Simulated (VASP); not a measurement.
# PrNiC2 (Amm2) in VASP: relaxation of cell and atoms with PBEsol+U

Aim: the relaxation of cell and atoms of PrNiC2 with PBEsol+U.

All numbers are computed with VASP 6.6.1; they aren't measurements. Logs are shortened: lines on timing, memory, paths and dates and some standing lists are left out, and cuts for length are marked.

**1. The cell of the first run**

It takes space group Amm2 (No. 38, orthorhombic). The conventional cell has a = 3.824 Å, b = 4.543 Å, c = 6.145 Å, α = 90.00°, β = 90.00°, γ = 90.00°. Within 3.9 Å of Pr (site symmetry mm2) lie 12 C at 2.75 to 3.72 Å and 6 Ni at 3.05 to 3.06 Å and 6 Pr at 3.82 Å. Within 2.6 Å of Ni (site symmetry mm2) lie 4 C at 1.97 to 2.02 Å. Within 1.8 Å of C (site symmetry m) lie 1 C at 1.37 Å.

**2. Relaxation of cell and atoms, PBEsol+U, collinear spin, ferromagnetic start**

File INCAR:

```
  PREC = Accurate
  ENCUT = 600
  EDIFF = 1E-7
  ISMEAR = 0
  SIGMA = 0.1
  LREAL = F
  LASPH = T
  NELM = 150
  ALGO = Normal
  ISIF = 3
  LWAVE = F
  LCHARG = F
  ISPIN = 2
  MAGMOM = 2 2 0 0
  LORBIT = 11
  LMAXMIX = 6
  LDAU = T
  LDAUTYPE = 2
  LDAUL = 3 2 -1
  LDAUU = 5 6.2 0
  LDAUJ = 0 0 0
  LDAUPRINT = 1
  GGA = PS
  IBRION = 2
  NSW = 80
  EDIFFG = -0.005
  KPAR = 4
```

File KPOINTS:

```
Automatic mesh
0
Gamma
  10 10 10
```

File POSCAR:

```
PrNiC2
1.0
    3.8239000000      0.0000000000      0.0000000000
    0.0000000000      2.2714000000      3.0724000000
    0.0000000000     -2.2714000000      3.0724000000
Pr Ni C
1 1 2
Direct
    0.0000000000      0.0024293400      0.0024293400
    0.5000000000      0.6138842100      0.6138842100
    0.5000000000      0.4546212500      0.1540652000
    0.5000000000      0.1540652000      0.4546212500
```

Potentials or basis: VASP PAW PBE potentials, release 64 (Pr, Ni, C).

Command:

```
> cat potpaw_PBE.64/Pr/POTCAR potpaw_PBE.64/Ni/POTCAR potpaw_PBE.64/C/POTCAR > POTCAR
> mpirun -np 4 vasp_std > vasp.out
```

OUTCAR:

```text
PREC = Accurate
   ENCUT = 600
   EDIFF = 1E-7
   ISMEAR = 0
   LREAL = F
   LASPH = T
   NELM = 150
   ISIF = 3
   ISPIN = 2
   LORBIT = 11
   GGA = PS
   IBRION = 2
   NSW = 80
   EDIFFG = -0.005

 ion  position               nearest neighbor table
   1  0.000  0.002  0.002-   3 2.75   4 2.75   3 2.75   4 2.75   4 2.77   3 2.77   4 2.77   3 2.77
                             2 3.05   2 3.05   2 3.05   2 3.05   2 3.06   2 3.06
   2  0.500  0.614  0.614-   4 1.97   3 1.97   3 2.02   4 2.02   1 3.05   1 3.05   1 3.05   1 3.05
                             1 3.06   1 3.06
   3  0.500  0.455  0.154-   4 1.37   2 1.97   2 2.02   1 2.75   1 2.75   1 2.77   1 2.77
   4  0.500  0.154  0.455-   3 1.37   2 1.97   2 2.02   1 2.75   1 2.75   1 2.77   1 2.77

  LATTYP: Found a base centered orthorhombic cell.
 ALAT       =     4.5428000000
 B/A-ratio  =     1.3526459452
 C/A-ratio  =     0.8417495818

  Lattice vectors:

 A1 = (   0.0000000000,   2.2714000000,  -3.0724000000)
 A2 = (   0.0000000000,   2.2714000000,   3.0724000000)
 A3 = (   3.8239000000,   0.0000000000,   0.0000000000)

Analysis of symmetry for initial positions (statically):
=====================================================================
 Subroutine PRICEL returns:
 Original cell was already a primitive cell.

 Routine SETGRP: Setting up the symmetry group for a
 base centered orthorhombic supercell.

 Subroutine GETGRP returns: Found  4 space group operations
 (whereof  4 operations were pure point group operations)
 out of a pool of  8 trial point group operations.

The static configuration has the point symmetry C_2v.

Analysis of symmetry for dynamics (positions and initial velocities):
=====================================================================
 Subroutine PRICEL returns:
 Original cell was already a primitive cell.

 Routine SETGRP: Setting up the symmetry group for a
 base centered orthorhombic supercell.

 Subroutine GETGRP returns: Found  4 space group operations
 (whereof  4 operations were pure point group operations)
 out of a pool of  8 trial point group operations.

The dynamic configuration has the point symmetry C_2v.

Analysis of structural, dynamic, and magnetic symmetry:
=====================================================================
 Subroutine PRICEL returns:
 Original cell was already a primitive cell.

 Routine SETGRP: Setting up the symmetry group for a
 base centered orthorhombic supercell.

 Subroutine GETGRP returns: Found  4 space group operations
 (whereof  4 operations were pure point group operations)
 out of a pool of  8 trial point group operations.

The overall configuration has the point symmetry C_2v.

 Subroutine INISYM returns: Found  4 space group operations
 (whereof  4 operations are pure point group operations),
 and found     1 'primitive' translations

----------------------------------------------------------------------------------------

                                     Primitive cell

  volume of cell :      53.3713

  direct lattice vectors                    reciprocal lattice vectors
     3.823900000  0.000000000  0.000000000     0.261513115  0.000000000  0.000000000
     0.000000000  2.271400000  3.072400000     0.000000000  0.220128555  0.162739227
     0.000000000 -2.271400000  3.072400000     0.000000000 -0.220128555  0.162739227

  length of vectors
[... 146 lines left out ...]
  --------------------------------------------------------------------------------------
  -------------------------------------------------------------------------------------
  Total       -1.7920747     -2.6758111     -3.2207720      0.0000000      0.0000000      0.0000000
  in kB      -53.7970912    -80.3263674    -96.6857928      0.0000000      0.0000000      0.0000000
  external PRESSURE =     -76.9364172 kB  Pullay stress =       0.0000000 kB
[... 95 lines left out ...]
  FREE ENERGIE OF THE ION-ELECTRON SYSTEM (eV)
  ---------------------------------------------------
  free  energy   TOTEN  =       -27.7455254162 eV

  energy  without entropy=      -27.7369894465  energy(sigma->0) =      -27.74125743

[... ionic steps 4 to 9 ...]

--------------------------------------- Ionic step       10  -------------------------------------------

 number of electron      30.9999998 magnetization       2.1784755

------------------------ aborting loop because EDIFF is reached ----------------------------------------
[... 65 lines left out ...]
  FREE ENERGIE OF THE ION-ELECTRON SYSTEM (eV)
  ---------------------------------------------------
  free  energy   TOTEN  =       -27.7596869709 eV

  energy  without entropy=      -27.7512439644  energy(sigma->0) =      -27.75546547

atom =   1  type =  1  l = 3

 onsite density matrix

spin component  1

  0.0111  0.0000 -0.0005  0.0000  0.0000  0.0000  0.0000
  0.0000  0.9554  0.0000  0.0000  0.0000  0.0000  0.0000
 -0.0005  0.0000  0.0067  0.0000  0.0000  0.0000  0.0000
  0.0000  0.0000  0.0000  0.0055  0.0000 -0.0005  0.0000
  0.0000  0.0000  0.0000  0.0000  0.9628  0.0000 -0.0000
  0.0000  0.0000  0.0000 -0.0005  0.0000  0.0069  0.0000
  0.0000  0.0000  0.0000  0.0000 -0.0000  0.0000  0.0125

spin component  2

  0.0090  0.0000 -0.0001  0.0000  0.0000  0.0000  0.0000
  0.0000  0.0086  0.0000  0.0000  0.0000  0.0000  0.0000
 -0.0001  0.0000  0.0040  0.0000  0.0000  0.0000  0.0000
  0.0000  0.0000  0.0000  0.0039  0.0000 -0.0011  0.0000
  0.0000  0.0000  0.0000  0.0000  0.0070  0.0000  0.0035
  0.0000  0.0000  0.0000 -0.0011  0.0000  0.0054  0.0000
  0.0000  0.0000  0.0000  0.0000  0.0035  0.0000  0.0080

 occupancies and eigenvectors

  o =  0.0034  v =  0.0000  0.0000  0.0000  0.0000  0.0000  0.0000  0.0000  0.0000  0.0000  0.0000 -0.8817  0.0000 -0.4717  0.0000      0.0000  0.0000  0.0000  0.0000  0.0000  0.0000  0.0000  0.0000  0.0000  0.0000  0.0000  0.0000  0.0000  0.0000
  o =  0.0040  v =  0.0000  0.0000  0.0000  0.0000  0.0000  0.0000  0.0000  0.0000  0.0000  0.0000  0.0000 -0.7533  0.0000  0.6577      0.0000  0.0000  0.0000  0.0000  0.0000  0.0000  0.0000  0.0000  0.0000  0.0000  0.0000  0.0000  0.0000  0.0000
  o =  0.0040  v =  0.0000  0.0000  0.0000  0.0000  0.0000  0.0000  0.0000 -0.0105  0.0000 -0.9999  0.0000  0.0000  0.0000  0.0000      0.0000  0.0000  0.0000  0.0000  0.0000  0.0000  0.0000  0.0000  0.0000  0.0000  0.0000  0.0000  0.0000  0.0000
  o =  0.0054  v =  0.0000  0.0000  0.0000 -0.9568  0.0000 -0.2908  0.0000  0.0000  0.0000  0.0000  0.0000  0.0000  0.0000  0.0000      0.0000  0.0000  0.0000  0.0000  0.0000  0.0000  0.0000  0.0000  0.0000  0.0000  0.0000  0.0000  0.0000  0.0000
  o =  0.0060  v =  0.0000  0.0000  0.0000  0.0000  0.0000  0.0000  0.0000  0.0000  0.0000  0.0000 -0.4717  0.0000  0.8817  0.0000      0.0000  0.0000  0.0000  0.0000  0.0000  0.0000  0.0000  0.0000  0.0000  0.0000  0.0000  0.0000  0.0000  0.0000
  o =  0.0067  v = -0.1026 -0.0000 -0.9947  0.0000  0.0000  0.0000  0.0000  0.0000  0.0000  0.0000  0.0000  0.0000  0.0000  0.0000      0.0000  0.0000  0.0000  0.0000  0.0000  0.0000  0.0000  0.0000  0.0000  0.0000  0.0000  0.0000  0.0000  0.0000
  o =  0.0070  v =  0.0000  0.0000  0.0000 -0.2908  0.0000  0.9568  0.0000  0.0000  0.0000  0.0000  0.0000  0.0000  0.0000  0.0000      0.0000  0.0000  0.0000  0.0000  0.0000  0.0000  0.0000  0.0000  0.0000  0.0000  0.0000  0.0000  0.0000  0.0000
  o =  0.0086  v =  0.0000  0.0000  0.0000  0.0000  0.0000  0.0000  0.0000  0.0000  1.0000  0.0000  0.0000  0.0000  0.0000  0.0000      0.0000  0.0000  0.0000  0.0000  0.0000  0.0000  0.0000  0.0000  0.0000  0.0000  0.0000  0.0000  0.0000  0.0000
  o =  0.0090  v =  0.0000  0.0000  0.0000  0.0000  0.0000  0.0000  0.0000 -0.9999  0.0000  0.0105  0.0000  0.0000  0.0000  0.0000      0.0000  0.0000  0.0000  0.0000  0.0000  0.0000  0.0000  0.0000  0.0000  0.0000  0.0000  0.0000  0.0000  0.0000
  o =  0.0111  v =  0.0000  0.0000  0.0000  0.0000  0.0000  0.0000  0.0000  0.0000  0.0000  0.0000  0.0000  0.6577  0.0000  0.7533      0.0000  0.0000  0.0000  0.0000  0.0000  0.0000  0.0000  0.0000  0.0000  0.0000  0.0000  0.0000  0.0000  0.0000
  o =  0.0112  v = -0.9947  0.0000  0.1026  0.0000  0.0000  0.0000  0.0000  0.0000  0.0000  0.0000  0.0000  0.0000  0.0000  0.0000      0.0000  0.0000  0.0000  0.0000  0.0000  0.0000  0.0000  0.0000  0.0000  0.0000  0.0000  0.0000  0.0000  0.0000
  o =  0.0125  v =  0.0000  0.0000  0.0000  0.0000 -0.0000  0.0000 -1.0000  0.0000  0.0000  0.0000  0.0000  0.0000  0.0000  0.0000      0.0000  0.0000  0.0000  0.0000  0.0000  0.0000  0.0000  0.0000  0.0000  0.0000  0.0000  0.0000  0.0000  0.0000
  o =  0.9554  v =  0.0000  1.0000 -0.0000  0.0000  0.0000  0.0000  0.0000  0.0000  0.0000  0.0000  0.0000  0.0000  0.0000  0.0000      0.0000  0.0000  0.0000  0.0000  0.0000  0.0000  0.0000  0.0000  0.0000  0.0000  0.0000  0.0000  0.0000  0.0000
  o =  0.9628  v =  0.0000  0.0000  0.0000  0.0000 -1.0000  0.0000  0.0000  0.0000  0.0000  0.0000  0.0000  0.0000  0.0000  0.0000      0.0000  0.0000  0.0000  0.0000  0.0000  0.0000  0.0000  0.0000  0.0000  0.0000  0.0000  0.0000  0.0000  0.0000

atom =   2  type =  2  l = 2

 onsite density matrix

spin component  1

  0.8956  0.0000  0.0000  0.0000  0.0000
  0.0000  0.8051  0.0000  0.0000  0.0000
  0.0000  0.0000  0.9079  0.0000  0.0234
  0.0000  0.0000  0.0000  0.9431  0.0000
  0.0000  0.0000  0.0234  0.0000  0.8957

spin component  2

  0.8925  0.0000  0.0000  0.0000  0.0000
  0.0000  0.7357  0.0000  0.0000  0.0000
  0.0000  0.0000  0.9070  0.0000  0.0269
  0.0000  0.0000  0.0000  0.9372  0.0000
  0.0000  0.0000  0.0269  0.0000  0.8951

 occupancies and eigenvectors

  o =  0.7357  v =  0.0000  0.0000  0.0000  0.0000  0.0000  0.0000  1.0000  0.0000  0.0000  0.0000      0.0000  0.0000  0.0000  0.0000  0.0000  0.0000  0.0000  0.0000  0.0000  0.0000
  o =  0.8051  v =  0.0000  1.0000  0.0000  0.0000  0.0000  0.0000  0.0000  0.0000  0.0000  0.0000      0.0000  0.0000  0.0000  0.0000  0.0000  0.0000  0.0000  0.0000  0.0000  0.0000
  o =  0.8735  v =  0.0000  0.0000  0.0000  0.0000  0.0000  0.0000  0.0000 -0.6260  0.0000  0.7798      0.0000  0.0000  0.0000  0.0000  0.0000  0.0000  0.0000  0.0000  0.0000  0.0000
  o =  0.8776  v =  0.0000  0.0000 -0.6113  0.0000  0.7914  0.0000  0.0000  0.0000  0.0000  0.0000      0.0000  0.0000  0.0000  0.0000  0.0000  0.0000  0.0000  0.0000  0.0000  0.0000
  o =  0.8925  v =  0.0000  0.0000  0.0000  0.0000  0.0000  1.0000  0.0000  0.0000  0.0000  0.0000      0.0000  0.0000  0.0000  0.0000  0.0000  0.0000  0.0000  0.0000  0.0000  0.0000
  o =  0.8956  v =  1.0000  0.0000  0.0000  0.0000  0.0000  0.0000  0.0000  0.0000  0.0000  0.0000      0.0000  0.0000  0.0000  0.0000  0.0000  0.0000  0.0000  0.0000  0.0000  0.0000
  o =  0.9260  v =  0.0000  0.0000 -0.7914  0.0000 -0.6113  0.0000  0.0000  0.0000  0.0000  0.0000      0.0000  0.0000  0.0000  0.0000  0.0000  0.0000  0.0000  0.0000  0.0000  0.0000
  o =  0.9285  v =  0.0000  0.0000  0.0000  0.0000  0.0000  0.0000  0.0000 -0.7798  0.0000 -0.6260      0.0000  0.0000  0.0000  0.0000  0.0000  0.0000  0.0000  0.0000  0.0000  0.0000
  o =  0.9372  v =  0.0000  0.0000  0.0000  0.0000  0.0000  0.0000  0.0000  0.0000 -1.0000  0.0000      0.0000  0.0000  0.0000  0.0000  0.0000  0.0000  0.0000  0.0000  0.0000  0.0000
  o =  0.9431  v =  0.0000  0.0000  0.0000 -1.0000  0.0000  0.0000  0.0000  0.0000  0.0000  0.0000      0.0000  0.0000  0.0000  0.0000  0.0000  0.0000  0.0000  0.0000  0.0000  0.0000

--------------------------------------- Ionic step       12  -------------------------------------------

 number of electron      30.9999998 magnetization       2.1781210

 Free energy of the ion-electron system (eV)
  ---------------------------------------------------
  ext. energy  EPLUGINS =         0.00000000
  ---------------------------------------------------
  free energy    TOTEN  =       -27.75968766 eV

  energy without entropy =      -27.75124696  energy(sigma->0) =      -27.75546731

 E-fermi :   8.3681     XC(G=0): -12.0658

 val. band max:        8.3663872365   @ k =   0.2000  -0.4000   0.2000
 cond. band min:       8.3756793815   @ k =   0.2000   0.0000   0.0000
 fundamental gap:      0.0092921450
 Fermi energy:         8.3681186588

 spin component 1

 k-point     1 :       0.0000    0.0000    0.0000
  band No.  band energies     occupation
      1     -27.9031      1.00000
      2     -10.0091      1.00000
      3      -9.6895      1.00000
      4      -9.3937      1.00000
      5      -7.0793      1.00000
      6       0.0414      1.00000
[... 1178 lines left out ...]
  FREE ENERGIE OF THE ION-ELECTRON SYSTEM (eV)
  ---------------------------------------------------
  free  energy   TOTEN  =       -27.7596876617 eV

  energy  without entropy=      -27.7512469575  energy(sigma->0) =      -27.75546731

 reached required accuracy - stopping structural energy minimisation

 total charge

# of ion       s       p       d       f       tot
--------------------------------------------------
    1        1.951   5.360   0.597   2.003   9.911
    2        0.523   0.696   8.772   0.000   9.992
    3        0.872   1.576   0.000   0.000   2.448
    4        0.872   1.576   0.000   0.000   2.448
--------------------------------------------------
tot          4.217   9.209   9.369   2.003  24.798

 magnetization (x)

# of ion       s       p       d       f       tot
--------------------------------------------------
    1       -0.013  -0.029   0.054   1.913   1.924
    2       -0.002   0.006   0.080   0.000   0.084
    3       -0.002  -0.008   0.000   0.000  -0.010
    4       -0.002  -0.008   0.000   0.000  -0.010
--------------------------------------------------
tot         -0.019  -0.039   0.134   1.913   1.988
```

It took 17 min on 4 MPI ranks of Intel Xeon 6975P-C (Granite Rapids), shared host; peak memory 0.61 GiB.

What came out:

```yaml
Free_energy: -27.7597 eV
Relaxed_volume: 12.63 Å³/atom
Relaxed_cell: a = 3.776 Å, b = 3.734 Å, c = 3.734 Å, α = 73.63°, β = 90.00°, γ = 90.00°
Space_group_after_relaxing_to_0.1_Å: Amm2 (No. 38)
Energy_gained_by_relaxing: 21.1 meV/atom
Ionic_steps: 12
Pressure_after_relaxing: 0.0 GPa
Net_moment: 2.18 μB per cell
Site_moments: Pr +1.92; Ni +0.08; C -0.01 μB
Valence_electrons_inside_the_program's_atomic_spheres: Pr 9.91; Ni 9.99; C 2.45
```

Forces on the atoms (eV/Å):
```
Pr   0.000  0.000  0.002
Ni   0.000  0.000 -0.001
C    0.000 -0.001 -0.001
C    0.000  0.001 -0.001
```

Step by step:
| step | energy change (eV) | largest force (eV/Å) | pressure (GPa) | volume (Å³) |
| --- | --- | --- | --- | --- |
| 1 | 0.0000 | 0.3040 | -7.69 | 53.37 |
| 2 | -0.0079 | 1.7980 | 9.14 | 48.57 |
| 3 | -0.0704 | 0.9063 | 0.21 | 50.81 |
| 4 | -0.0210 | 1.8136 | 1.34 | 49.42 |
| 5 | -0.0829 | 0.1969 | 0.29 | 50.40 |
| 6 | -0.0846 | 0.0194 | 0.02 | 50.48 |
| 7 | -0.0846 | 0.0145 | 0.02 | 50.49 |
| 8 | -0.0846 | 0.0145 | 0.01 | 50.49 |
| 9 | -0.0846 | 0.0084 | 0.00 | 50.50 |
| 10 | -0.0846 | 0.0126 | -0.01 | 50.50 |
| 11 | -0.0846 | 0.0073 | -0.06 | 50.51 |
| 12 | -0.0846 | 0.0023 | -0.01 | 50.51 |

Final structure:
```
Pr Ni C
1.0
     3.77626    0.00000    0.00000
     0.00000    2.23734    2.98892
     0.00000   -2.23734    2.98892
Pr Ni C
1 1 2
Direct
  0.00000 0.00212 0.00212
  0.50000 0.61070 0.61070
  0.50000 0.45901 0.15316
  0.50000 0.15316 0.45901
```

Levels at points of the mesh, in eV from the Fermi level:
Spin up:
```tsv
k point	band 15	band 16	band 17	band 18	band 19	band 20
(0.00, 0.00, 0.00)	-1.89	-1.59	0.06	0.33	1.51	1.53
(0.50, 0.00, 0.00)	-1.83	-1.02	-0.97	-0.01	0.94	1.38
(0.00, 0.50, 0.00)	-2.24	-1.70	-0.10	1.24	1.28	1.65
(0.50, 0.50, 0.00)	-2.40	-1.43	-0.91	1.12	1.35	1.65
(0.00, 0.50, 0.50)	-2.55	-1.73	1.00	1.30	1.37	1.47
(0.50, 0.50, 0.50)	-2.38	-2.16	-0.17	1.07	1.39	1.77
```
Spin down:
```tsv
k point	band 11	band 12	band 13	band 14	band 15	band 16	band 17	band 18
(0.00, 0.00, 0.00)	-3.48	-3.06	-1.68	-1.57	0.27	0.72	1.34	2.44
(0.50, 0.00, 0.00)	-3.66	-2.50	-2.24	-1.15	-0.83	0.31	1.37	2.42
(0.00, 0.50, 0.00)	-3.54	-3.08	-2.66	-1.60	0.24	1.14	2.16	2.57
(0.50, 0.50, 0.00)	-3.48	-2.62	-2.35	-1.45	-0.70	2.01	2.35	2.43
(0.00, 0.50, 0.50)	-3.64	-3.55	-3.01	-1.84	1.14	1.46	2.22	2.50
(0.50, 0.50, 0.50)	-3.54	-2.88	-2.45	-2.26	0.05	1.71	2.38	2.75
```

Eigenvalues of the final occupation matrices:
| site | spin | trace | eigenvalues |
| --- | --- | --- | --- |
| site 1 f | 1 | 1.96 | 0.01 0.01 0.01 0.01 0.01 0.96 0.96 |
| site 1 f | 2 | 0.05 | 0.00 0.00 0.00 0.01 0.01 0.01 0.01 |
| site 2 d | 1 | 4.45 | 0.81 0.88 0.90 0.93 0.94 |
| site 2 d | 2 | 4.37 | 0.74 0.87 0.89 0.93 0.94 |

Caveat: the magnetic or orbital state may not be the lowest; the PAW data sets were made with another functional, which shifts forces and pressure a little; spin-orbit coupling is left out, which moves the levels of the heavy elements.
